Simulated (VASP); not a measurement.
Here is a VASP 6.6.1 calculation.

File INCAR:

```
SYSTEM = CdS
ALGO = Normal
EDIFF = 1E-7
ENCUT = 520
GGA = RP
ISIF = 2
ISMEAR = -1
LASPH = .TRUE.
LCHARG = .FALSE.
LREAL = .FALSE.
LWAVE = .FALSE.
NBANDS = 26
NELM = 80
PREC = Accurate
SIGMA = 0.05
```

KPOINTS

```
k-points
0
G
  7 7 4
  0 0 0
```

POSCAR

```
CdS
1.0
    4.2543525597      0.0000000000      0.0000000000
   -2.1271762799      3.6843773934      0.0000000000
    0.0000000000      0.0000000000      6.9210563005
Cd S
2 2
Direct
    0.6666666667      0.3333333333      0.4991343576
    0.3333333333      0.6666666667     -0.0008656424
    0.6666666667      0.3333333333      0.8758656424
    0.3333333333      0.6666666667      0.3758656424
```

Potentials or basis: VASP PAW PBE potentials, release 64 (Cd, S).

The run is started by

```sh
$ cat potpaw_PBE.64/Cd/POTCAR potpaw_PBE.64/S/POTCAR > POTCAR
$ mpirun -np 1 vasp_std > vasp.out
```

Q: What does it give for the pressure?

A: 0.2 GPa.

Q: What does it give for the band gap on the k mesh?

A: 1.20 eV, direct.

Caveat: the PAW data sets were made with another functional, which shifts forces and pressure a little.

**Experimental background.**

“Isotope dependence of band-gap energy”, 2008, arxiv:0807.2152 quotes, for a bulk crystal of CdS: band gap 2.5809 ± 0.0002 eV.

Against the measured gap of CdS, 2.5809 eV (quoted in “Isotope dependence of band-gap energy”, 2008, arxiv:0807.2152), the calculated 1.20 eV is off by -1.38 eV. So large a miss can be the level of theory's own, or it may mean another phase, state or a wrong row. Spin-orbit coupling on Cd is left out. The value is that of RPBE, without temperature or zero-point motion. Semilocal functionals fall short of measured gaps as a rule.

Run time: the RPBE single point behind this (4 atoms in its input) needed 1.9 min of wall time on one MPI rank of Intel Xeon 6975P-C. The host was shared with other jobs.
